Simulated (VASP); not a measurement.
**Quasiparticle energies of SnS in VASP**

Wanted: how far GW moves the Kohn-Sham levels of SnS. The cell has space group Pnma. The start is a cell from a database of measured crystal structures.

Main program and level: VASP 6.6.1; PBE; plane waves and PAW (Sn_d_GW, S_GW), in the first sound run; inputs show where later runs differ.

**1. The structure**

Symmetry: Pnma, No. 62, orthorhombic system. Conventional cell: a = 11.200 Å, b = 3.987 Å, c = 4.334 Å, α = 90.00°, β = 90.00°, γ = 90.00°. Nearest to Sn lie 3 S at 2.63 to 2.67 Å. Nearest to S lie 3 Sn at 2.63 to 2.67 Å. Farther neighbours and most contacts between anions are not listed.

**2. Ground state**

The orbitals come from a self-consistent PBE run with a tight EDIFF and a narrow smearing. KPOINTS_OPT adds the bands along a path, which shows whether the mesh holds the band edges.

The input, INCAR:

```
SYSTEM = SnS
PREC = Accurate
ENCUT = 300
EDIFF = 1E-08
NELM = 100
ISMEAR = 0
SIGMA = 0.01
LREAL = .FALSE.
ALGO = Normal
GGA = PE
NBANDS = 49
LORBIT = 11
LWAVE = .TRUE.
LCHARG = .FALSE.
KPAR = 2
```

The input, POSCAR:

```
SnS
1.0
   11.2000000000      0.0000000000      0.0000000000
    0.0000000000      3.9870000000      0.0000000000
    0.0000000000      0.0000000000      4.3340000000
Sn S
4 4
Direct
    0.1194000000      0.2500000000      0.1198000000
    0.3806000000      0.7500000000      0.6198000000
    0.6194000000      0.2500000000      0.3802000000
    0.8806000000      0.7500000000      0.8802000000
    0.8508000000      0.2500000000      0.4793000000
    0.6492000000      0.7500000000      0.9793000000
    0.3508000000      0.2500000000      0.0207000000
    0.1492000000      0.7500000000      0.5207000000
```

The input, KPOINTS:

```
Automatic mesh
0
Gamma
1 4 4
0 0 0
```

The input, KPOINTS_OPT:

```
Line mode
8
Line-mode
Reciprocal
  0.00000000   0.00000000   0.00000000 GAMMA
  0.00000000   0.50000000   0.00000000 X

  0.00000000   0.50000000   0.00000000 X
  0.00000000   0.50000000   0.50000000 S

  0.00000000   0.50000000   0.50000000 S
  0.00000000   0.00000000   0.50000000 Y

  0.00000000   0.00000000   0.50000000 Y
  0.00000000   0.00000000   0.00000000 GAMMA

  0.00000000   0.00000000   0.00000000 GAMMA
  0.50000000   0.00000000   0.00000000 Z

  0.50000000   0.00000000   0.00000000 Z
  0.50000000   0.50000000   0.00000000 U

  0.50000000   0.50000000   0.00000000 U
  0.50000000   0.50000000   0.50000000 R

  0.50000000   0.50000000   0.50000000 R
  0.50000000   0.00000000   0.50000000 T

  0.50000000   0.00000000   0.50000000 T
  0.50000000   0.00000000   0.00000000 Z

  0.00000000   0.00000000   0.50000000 Y
  0.50000000   0.00000000   0.50000000 T

  0.50000000   0.50000000   0.00000000 U
  0.00000000   0.50000000   0.00000000 X

  0.00000000   0.50000000   0.50000000 S
  0.50000000   0.50000000   0.50000000 R
```

PAW data sets: Sn_d_GW and S_GW (PBE family, release 64).

Launch:

```sh
> mpirun -np 8 vasp_std
```

The log of the run:

```text
[banner, memory and clock lines left out]
running    8 mpi-ranks, on    1 nodes
 distrk:  each k-point on    4 cores,    2 groups
 distr:  one band on    1 cores,    4 groups

 POSCAR found type information on POSCAR SnS
 POSCAR found :  2 types and       8 ions
|                                                                             |
|           W    W    AA    RRRRR   N    N  II  N    N   GGGG   !!!           |
|           W    W   A  A   R    R  NN   N  II  NN   N  G    G  !!!           |
|           W    W  A    A  R    R  N N  N  II  N N  N  G       !!!           |
|           W WW W  AAAAAA  RRRRR   N  N N  II  N  N N  G  GGG   !            |
|           WW  WW  A    A  R   R   N   NN  II  N   NN  G    G                |
|           W    W  A    A  R    R  N    N  II  N    N   GGGG   !!!           |
|                                                                             |
|     For optimal performance we recommend to set                             |
|       NCORE = 2 up to number-of-cores-per-socket                            |
|     NCORE specifies how many cores store one orbital (NPAR=cpu/NCORE).      |
|     This setting can greatly improve the performance of VASP for DFT.       |
|     The default, NCORE=1 might be grossly inefficient on modern             |
|     multi-core architectures or massively parallel machines. Do your        |
|     Unfortunately you need to use the default for GW and RPA                |
|     calculations (for HF NCORE is supported but not extensively tested      |
|     yet).                                                                   |
|                                                                             |

 LDA part: xc-table for (Slater+PW92), standard interpolation
|                                                                             |
|           W    W    AA    RRRRR   N    N  II  N    N   GGGG   !!!           |
|           W    W   A  A   R    R  NN   N  II  NN   N  G    G  !!!           |
|           W    W  A    A  R    R  N N  N  II  N N  N  G       !!!           |
|           W WW W  AAAAAA  RRRRR   N  N N  II  N  N N  G  GGG   !            |
|           WW  WW  A    A  R   R   N   NN  II  N   NN  G    G                |
|           W    W  A    A  R    R  N    N  II  N    N   GGGG   !!!           |
|                                                                             |
|     The number of bands has been changed from the values supplied in        |
|     The orbitals not found in the WAVECAR file will be initialized with     |
|     random numbers, which is usually adequate. For correlated               |
|     calculations, however, you should redo the groundstate calculation.     |
|     I found NBANDS = 49. Now, NBANDS = 52.                                  |
|                                                                             |

 POSCAR, INCAR and KPOINTS ok, starting setup
 FFT: planning ... GRIDC
 FFT: planning ... GRID_SOFT
 FFT: planning ... GRID
 WAVECAR not read
 entering main loop
       N       E                     dE             d eps       ncg     rms          rms(c)
DAV:   1     0.866653877014E+03    0.86665E+03   -0.19750E+04  1396   0.477E+03
DAV:   2     0.251523176277E+03   -0.61513E+03   -0.57499E+03  1524   0.104E+03
DAV:   3     0.701881082408E+01   -0.24450E+03   -0.23695E+03  1528   0.378E+02
DAV:   4    -0.313574006645E+02   -0.38376E+02   -0.37427E+02  1604   0.203E+02
DAV:   5    -0.356345470588E+02   -0.42771E+01   -0.42408E+01  1568   0.843E+01    0.768E+00
DAV:   6    -0.348703507910E+02    0.76420E+00   -0.79097E+00  1736   0.353E+01    0.417E+00
DAV:   7    -0.349090259724E+02   -0.38675E-01   -0.12640E+00  1672   0.104E+01    0.232E+00
DAV:   8    -0.349248939165E+02   -0.15868E-01   -0.13631E-01  1704   0.663E+00    0.377E-01
DAV:   9    -0.349210547205E+02    0.38392E-02   -0.25498E-02  1712   0.281E+00    0.103E-01
DAV:  10    -0.349216022160E+02   -0.54750E-03   -0.51272E-03  1784   0.626E-01    0.571E-02
DAV:  11    -0.349216972690E+02   -0.95053E-04   -0.39204E-04  1752   0.218E-01    0.166E-02
DAV:  12    -0.349217018209E+02   -0.45518E-05   -0.64461E-05  1784   0.645E-02    0.578E-03
DAV:  13    -0.349217030239E+02   -0.12030E-05   -0.81305E-06  1656   0.387E-02    0.242E-03
DAV:  14    -0.349217028709E+02    0.15293E-06   -0.18392E-06  1800   0.116E-02    0.906E-04
DAV:  15    -0.349217027859E+02    0.85038E-07   -0.15698E-07  1512   0.333E-03    0.305E-04
DAV:  16    -0.349217027342E+02    0.51705E-07   -0.14023E-08   840   0.251E-03    0.123E-04
DAV:  17    -0.349217027107E+02    0.23547E-07   -0.61484E-09   760   0.211E-03    0.861E-05
DAV:  18    -0.349217027105E+02    0.16007E-09   -0.47959E-09   744   0.124E-03
   1 F= -.34921703E+02 E0= -.34921703E+02  d E =-.506502E-79
 Start KPOINTS_OPT (optional k-point list driver)
k-point batch [1-9\96]
       N       E                     dE             ncg
DAV:   1     0.214652052930E+04   -0.57728E+04     1408
DAV:   2    -0.357527975697E+04   -0.57218E+04     1636
DAV:   3    -0.565738036384E+04   -0.20821E+04     1556
DAV:   4    -0.597202827347E+04   -0.31465E+03     1544
DAV:   5    -0.601429118517E+04   -0.42263E+02     1608
DAV:   6    -0.601963355273E+04   -0.53424E+01     1644
DAV:   7    -0.602026789483E+04   -0.63434E+00     1680
DAV:   8    -0.602033565150E+04   -0.67757E-01     1780
DAV:   9    -0.602033866047E+04   -0.30090E-02     1712
DAV:  10    -0.602033894550E+04   -0.28503E-03     1796
DAV:  11    -0.602033897168E+04   -0.26174E-04     1784
DAV:  12    -0.602033897472E+04   -0.30413E-05     1800
DAV:  13    -0.602033897505E+04   -0.33467E-06     1560
DAV:  14    -0.602033897508E+04   -0.31871E-07     1000
DAV:  15    -0.602033897509E+04   -0.39363E-08      792
[...]
k-point batch [91-96\96]
       N       E                     dE             ncg
DAV:   1     0.698818893083E+04   -0.11115E+05      908
DAV:   2     0.313547898897E+04   -0.38527E+04     1048
DAV:   3     0.172331526046E+04   -0.14122E+04     1036
DAV:   4     0.152751741508E+04   -0.19580E+03     1036
DAV:   5     0.150303767895E+04   -0.24480E+02     1064
DAV:   6     0.149987197052E+04   -0.31657E+01     1104
DAV:   7     0.149941607530E+04   -0.45590E+00     1104
DAV:   8     0.149936555658E+04   -0.50519E-01     1192
DAV:   9     0.149936332131E+04   -0.22353E-02     1168
DAV:  10     0.149936312635E+04   -0.19496E-03     1200
DAV:  11     0.149936310898E+04   -0.17366E-04     1184
DAV:  12     0.149936310681E+04   -0.21717E-05     1152
DAV:  13     0.149936310659E+04   -0.21937E-06      960
DAV:  14     0.149936310656E+04   -0.25127E-07      792
DAV:  15     0.149936310656E+04   -0.19108E-08      528
 writing wavefunctions
```

Run time: 2.8 min. Hardware: 8 MPI ranks of Intel Xeon Platinum 8259CL at 2.50GHz (Skylake/Cascade Lake), shared host; peak memory 1.4 GiB.

Lines that name or quote the potential files are left out of all logs, and their timing lines are given in words.

From OUTCAR (step 2):

```text
ion  position               nearest neighbor table
   1  0.119  0.250  0.120-   7 2.63   8 2.67   8 2.67
   2  0.381  0.750  0.620-   8 2.63   7 2.67   7 2.67
   3  0.619  0.250  0.380-   5 2.63   6 2.67   6 2.67
   4  0.881  0.750  0.880-   6 2.63   5 2.67   5 2.67
   5  0.851  0.250  0.479-   3 2.63   4 2.67   4 2.67
   6  0.649  0.750  0.979-   4 2.63   3 2.67   3 2.67
   7  0.351  0.250  0.021-   1 2.63   2 2.67   2 2.67
   8  0.149  0.750  0.521-   2 2.63   1 2.67   1 2.67

  LATTYP: Found a simple orthorhombic cell.
 ALAT       =     3.9870000000
 B/A-ratio  =     1.0870328568
 C/A-ratio  =     2.8091296714

 Subroutine GETGRP returns: Found  8 space group operations
 (whereof  2 operations were pure point group operations)

The static configuration has the point symmetry S_2 .
 The point group associated with its full space group is D_2h.

 Found      9 irreducible k-points:

   k-points           NKPTS =      9   k-points in BZ     NKDIM =      9   number of bands    NBANDS=     52

   dimension x,y,z NGX =    64 NGY =   24 NGZ =   24
   dimension x,y,z NGXF=   128 NGYF=   48 NGZF=   48

   ENCUT  =  300.0 eV  22.05 Ry    4.70 a.u.  15.82  5.63  6.12*2*pi/ulx,y,z

   NELECT =      80.0000    total number of electrons

 k-points in reciprocal lattice and weights: Automatic mesh
   0.00000000  0.00000000  0.00000000       0.062
   0.00000000  0.25000000  0.00000000       0.125
   0.00000000  0.50000000  0.00000000       0.062
   0.00000000  0.00000000  0.25000000       0.125
   0.00000000  0.25000000  0.25000000       0.250
   0.00000000  0.50000000  0.25000000       0.125
   0.00000000  0.00000000  0.50000000       0.062
   0.00000000  0.25000000  0.50000000       0.125
   0.00000000  0.50000000  0.50000000       0.062

 average (electrostatic) potential at core
       1 -75.6580       2 -75.6580       3 -75.6580       4 -75.6580       5 -89.7503
       6 -89.7503       7 -89.7503       8 -89.7503

 E-fermi :   4.9388

 k-point     1 :       0.0000    0.0000    0.0000
  band No.  band energies     occupation
    ...
     36       2.7633      2.00000
     37       2.9931      2.00000
     38       3.7052      2.00000
     39       4.1158      2.00000
     40       4.3736      2.00000
     41       5.8294      0.00000
     42       7.8269      0.00000
     43       7.8740      0.00000
     44       7.9422      0.00000
     45       8.2472      0.00000
    ...

 k-point     2 :       0.0000    0.2500    0.0000
  band No.  band energies     occupation
    ...
     36       2.8584      2.00000
     37       3.1641      2.00000
     38       4.0740      2.00000
     39       4.1159      2.00000
     40       4.6478      2.00000
     41       6.0626      0.00000
     42       6.3219      0.00000
     43       7.4321      0.00000
     44       7.5431      0.00000
     45       7.7184      0.00000
    ...

 k-point     3 :       0.0000    0.5000    0.0000
  band No.  band energies     occupation
    ...
     36       2.8363      2.00000
     37       3.8792      2.00000
     38       3.8792      2.00000
     39       3.9613      2.00000
     40       3.9613      2.00000
     41       6.1619      0.00000
     42       6.1619      0.00000
     43       6.5633      0.00000
     44       6.5633      0.00000
     45       7.0592      0.00000
    ...

  Total        4.2018661      2.2698078      1.3693278      0.0000000      0.0000000      0.0000000
  in kB       34.7856100     18.7908530     11.3361307      0.0000000      0.0000000      0.0000000
  external PRESSURE =      21.6375312 kB  Pullay stress =       0.0000000 kB

  energy-cutoff  :      300.00
  volume of cell :      193.53
      direct lattice vectors                 reciprocal lattice vectors
    11.200000000  0.000000000  0.000000000     0.089285714  0.000000000  0.000000000
     0.000000000  3.987000000  0.000000000     0.000000000  0.250815149  0.000000000
     0.000000000  0.000000000  4.334000000     0.000000000  0.000000000  0.230733733

 POSITION                                       TOTAL-FORCE (eV/Angst)
 -----------------------------------------------------------------------------------
      1.33728      0.99675      0.51921         0.020413     -0.000000     -0.050190
      4.26272      2.99025      2.68621        -0.020413     -0.000000     -0.050190
      6.93728      0.99675      1.64779         0.020413     -0.000000      0.050190
      9.86272      2.99025      3.81479        -0.020413     -0.000000      0.050190
      9.52896      0.99675      2.07729         0.052985      0.000000      0.069170
      7.27104      2.99025      4.24429        -0.052985      0.000000      0.069170
      3.92896      0.99675      0.08971         0.052985     -0.000000     -0.069170
      1.67104      2.99025      2.25671        -0.052985     -0.000000     -0.069170
 -----------------------------------------------------------------------------------
    total drift:                                0.000000     -0.000000      0.000000

  FREE ENERGIE OF THE ION-ELECTRON SYSTEM (eV)
  ---------------------------------------------------
  free  energy   TOTEN  =       -34.9217027105 eV

  energy  without entropy=      -34.9217027105  energy(sigma->0) =      -34.92170271

 total charge
# of ion       s       p       d       f       tot
--------------------------------------------------
    1        1.366   0.702  10.070   0.021  12.159
    2        1.366   0.702  10.070   0.021  12.159
    3        1.366   0.702  10.070   0.021  12.159
    4        1.366   0.702  10.070   0.021  12.159
    5        1.349   2.327   0.026   0.000   3.702
    6        1.349   2.327   0.026   0.000   3.702
    7        1.349   2.327   0.026   0.000   3.702
    8        1.349   2.327   0.026   0.000   3.702
--------------------------------------------------
tot         10.862  12.116  40.383   0.084  63.446

[... 3 further parts left out ...]
```

This step gave:

* free energy (TOTEN): -34.92 eV
* Fermi energy: 4.939 eV
* pressure: 2.164 GPa
* least gap on mesh and path: 0.8465 eV
* least direct gap on mesh and path: 1.016 eV

The highest empty bands on the path are converged less tightly, to about 0.1 eV. Electronic bands along the path, in eV, zero at the valence-band top; v1 is the highest filled band, c1 the lowest empty one:

| point | v4 | v3 | v2 | v1 | c1 | c2 | c3 | c4 |
| --- | --- | --- | --- | --- | --- | --- | --- | --- |
| Γ | -1.92 | -1.20 | -0.79 | -0.53 | 0.92 | 2.92 | 2.97 | 3.03 |
| 0.43 of the way | -1.82 | -0.81 | -0.73 | -0.44 | 1.30 | 1.51 | 2.76 | 2.90 |
| X | -1.03 | -1.03 | -0.95 | -0.95 | 1.25 | 1.25 | 1.66 | 1.66 |
| 0.43 of the way | -2.05 | -2.05 | -0.83 | -0.83 | 1.23 | 1.23 | 2.61 | 2.61 |
| S | -2.42 | -2.42 | -1.47 | -1.47 | 2.79 | 2.79 | 2.98 | 2.98 |
| 0.57 of the way | -1.32 | -1.32 | -0.80 | -0.80 | 1.53 | 1.53 | 2.81 | 2.81 |
| Y | -0.98 | -0.98 | -0.10 | -0.10 | 1.49 | 1.49 | 1.97 | 1.97 |
| 0.43 of the way | -1.41 | -0.89 | -0.58 | -0.17 | 1.29 | 1.55 | 2.19 | 2.41 |
| Γ | -1.92 | -1.20 | -0.79 | -0.53 | 0.92 | 2.92 | 2.97 | 3.03 |
| 0.57 of the way | -1.99 | -1.86 | -0.71 | -0.56 | 1.77 | 2.71 | 2.78 | 3.12 |
| Z | -2.13 | -2.13 | -0.62 | -0.62 | 2.65 | 2.65 | 2.69 | 2.69 |
| 0.57 of the way | -1.61 | -1.61 | -0.53 | -0.53 | 1.54 | 1.54 | 2.57 | 2.57 |
| U | -1.10 | -1.10 | -1.10 | -1.10 | 1.63 | 1.63 | 1.63 | 1.63 |
| 0.43 of the way | -1.51 | -1.51 | -1.51 | -1.51 | 2.23 | 2.23 | 2.23 | 2.23 |
| R | -1.66 | -1.66 | -1.66 | -1.66 | 2.63 | 2.63 | 2.63 | 2.63 |
| 0.43 of the way | -1.83 | -1.83 | -1.41 | -1.41 | 2.47 | 2.47 | 3.33 | 3.33 |
| T | -0.78 | -0.78 | -0.06 | -0.06 | 1.45 | 1.45 | 1.93 | 1.93 |
| 0.43 of the way | -1.12 | -1.12 | -0.63 | -0.63 | 1.89 | 1.89 | 2.70 | 2.70 |
| Z | -2.13 | -2.13 | -0.62 | -0.62 | 2.65 | 2.65 | 2.69 | 2.69 |
| jump to Y | -0.98 | -0.98 | -0.10 | -0.10 | 1.49 | 1.49 | 1.97 | 1.97 |
| 0.43 of the way | -0.88 | -0.88 | -0.08 | -0.08 | 1.45 | 1.45 | 1.98 | 1.98 |
| T | -0.78 | -0.78 | -0.06 | -0.06 | 1.45 | 1.45 | 1.93 | 1.93 |
| jump to U | -1.10 | -1.10 | -1.10 | -1.10 | 1.63 | 1.63 | 1.63 | 1.63 |
| 0.57 of the way | -1.09 | -1.09 | -0.99 | -0.99 | 1.35 | 1.35 | 1.71 | 1.71 |
| X | -1.03 | -1.03 | -0.95 | -0.95 | 1.25 | 1.25 | 1.66 | 1.66 |
| jump to S | -2.42 | -2.42 | -1.47 | -1.47 | 2.79 | 2.79 | 2.98 | 2.98 |

Of the projections kept (Sn, S), the largest for each band there; the rest of the weight can lie on other orbitals:

| point | v4 | v3 | v2 | v1 | c1 | c2 | c3 | c4 |
| --- | --- | --- | --- | --- | --- | --- | --- | --- |
| Γ | S 0.83 | S 0.53 | S 0.70 | S 0.65 | Sn 0.85 | Sn 0.65 | Sn 0.64 | Sn 0.71 |
| X | Sn 0.54 | Sn 0.54 | Sn 0.55 | Sn 0.55 | Sn 0.69 | Sn 0.69 | Sn 0.62 | Sn 0.62 |
| S | S 0.51 | S 0.51 | S 0.62 | S 0.62 | Sn 0.65 | Sn 0.65 | Sn 0.52 | Sn 0.52 |
| Y | S 0.55 | S 0.55 | Sn 0.60 | Sn 0.60 | Sn 0.68 | Sn 0.68 | Sn 0.57 | Sn 0.57 |
| Γ | S 0.83 | S 0.53 | S 0.70 | S 0.65 | Sn 0.85 | Sn 0.65 | Sn 0.64 | Sn 0.71 |
| Z | S 0.81 | S 0.81 | S 0.68 | S 0.68 | Sn 0.64 | Sn 0.64 | Sn 0.73 | Sn 0.73 |

The cell has a gap of 0.846 eV on mesh and path and a pressure of +2.2 GPa, which holds the misfit of the given cell and coordinates with this functional, and any error of cutoff, mesh and data sets. Spin-orbit coupling is left out, which can shift or reorder these edges. Forces of up to 0.087 eV/Å remain in these settings.

(Part 1 of 3 ends here.)

[Lines on the potential files, build, host, timing and source positions are cut from VASP's logs without a mark.]

[Logs are printed without paths, hosts, clocks, repeated set-up lines and the standing remarks that a program may print on its own settings, such as how far it seeks lower states.]

[Hosts, paths, dates, database ids (printed as entryN), source tags and the programs' standing remarks are cut or masked in the printed files.]

[Pressures printed for these runs are not shown converged in the cutoff: they can be off by several GPa and have the wrong sign.]

[In band tables of VASP the shares of atoms and orbitals are scaled to a sum of 1 inside the atoms' spheres.]
